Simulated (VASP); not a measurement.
Input of a VASP 6.6.1 run:

Contents of INCAR:

```
SYSTEM = Li2FeS2
ALGO = Normal ; EDIFF = 1E-7
EDIFFG = -0.01 ; ENCUT = 900
GGA = PE ; IBRION = 2
ISIF = 3 ; ISMEAR = -1
ISPIN = 2 ; LASPH = .TRUE.
LCHARG = .FALSE. ; LMAXMIX = 4
LORBIT = 11 ; LREAL = .FALSE.
LWAVE = .FALSE. ; MAGMOM = 3 0 0 0 0
NELM = 150 ; NSW = 60
PREC = Accurate ; SIGMA = 0.05
```

Contents of KPOINTS:

```
k-points
0
G
  6 6 4
  0 0 0
```

File POSCAR:

```
Li2FeS2
1.0
    3.8055859341      0.0000000000      0.0000000000
   -1.9027929670      3.2957340952      0.0000000000
    0.0000000000      0.0000000000      6.0849220000
Fe S Li
1 2 2
Direct
    0.0000000000      0.0000000000      0.0000000000
    0.6666666667      0.3333333333      0.2240730000
    0.3333333333      0.6666666667      0.7759270000
    0.6666666667      0.3333333333      0.6408380000
    0.3333333333      0.6666666667      0.3591620000
```

Potentials or basis: VASP PAW PBE potentials, release 64 (Fe, S_h, Li_sv).

The run is started by

```sh
$ cat potpaw_PBE.64/Fe/POTCAR potpaw_PBE.64/S_h/POTCAR potpaw_PBE.64/Li_sv/POTCAR > POTCAR
$ mpirun -np 1 vasp_std > vasp.out
```

Task: Predict the relaxed cell.

Result: a = 3.795 Å, b = 3.795 Å, c = 6.108 Å, α = 90.00°, β = 90.00°, γ = 120.00°.

Task: Estimate the space group after relaxing (to 0.05 Å).

Result: P-3m1 (No. 164).

Task: Estimate the relaxed volume.

Result: 15.24 Å³/atom.

Task: What does it give for the site moments?

Result: Fe +3.44; S +0.09; Li +0.01 μB.

Final structure:
```yaml
crystal:
  lattice:
    - [3.79544, 0.00000, 0.00000]
    - [-1.89772, 3.28695, 0.00000]
    - [0.00000, 0.00000, 6.10754]
  atoms:
    - { symbol: Fe, position: [0.00000, 0.00000, 0.00000] }
    - { symbol: S, position: [0.66667, 0.33333, 0.22486] }
    - { symbol: S, position: [0.33333, 0.66667, 0.77514] }
    - { symbol: Li, position: [0.66667, 0.33333, 0.63924] }
    - { symbol: Li, position: [0.33333, 0.66667, 0.36076] }
```

Caveat: a cell with one magnetic atom can't hold antiferromagnetic order, which such compounds often take.

Timing: the PBE cell relaxation behind this (5 atoms in its input) took 7.3 min of wall time on one MPI rank of AMD EPYC 9R45 (Zen 5). The host was shared with other jobs.
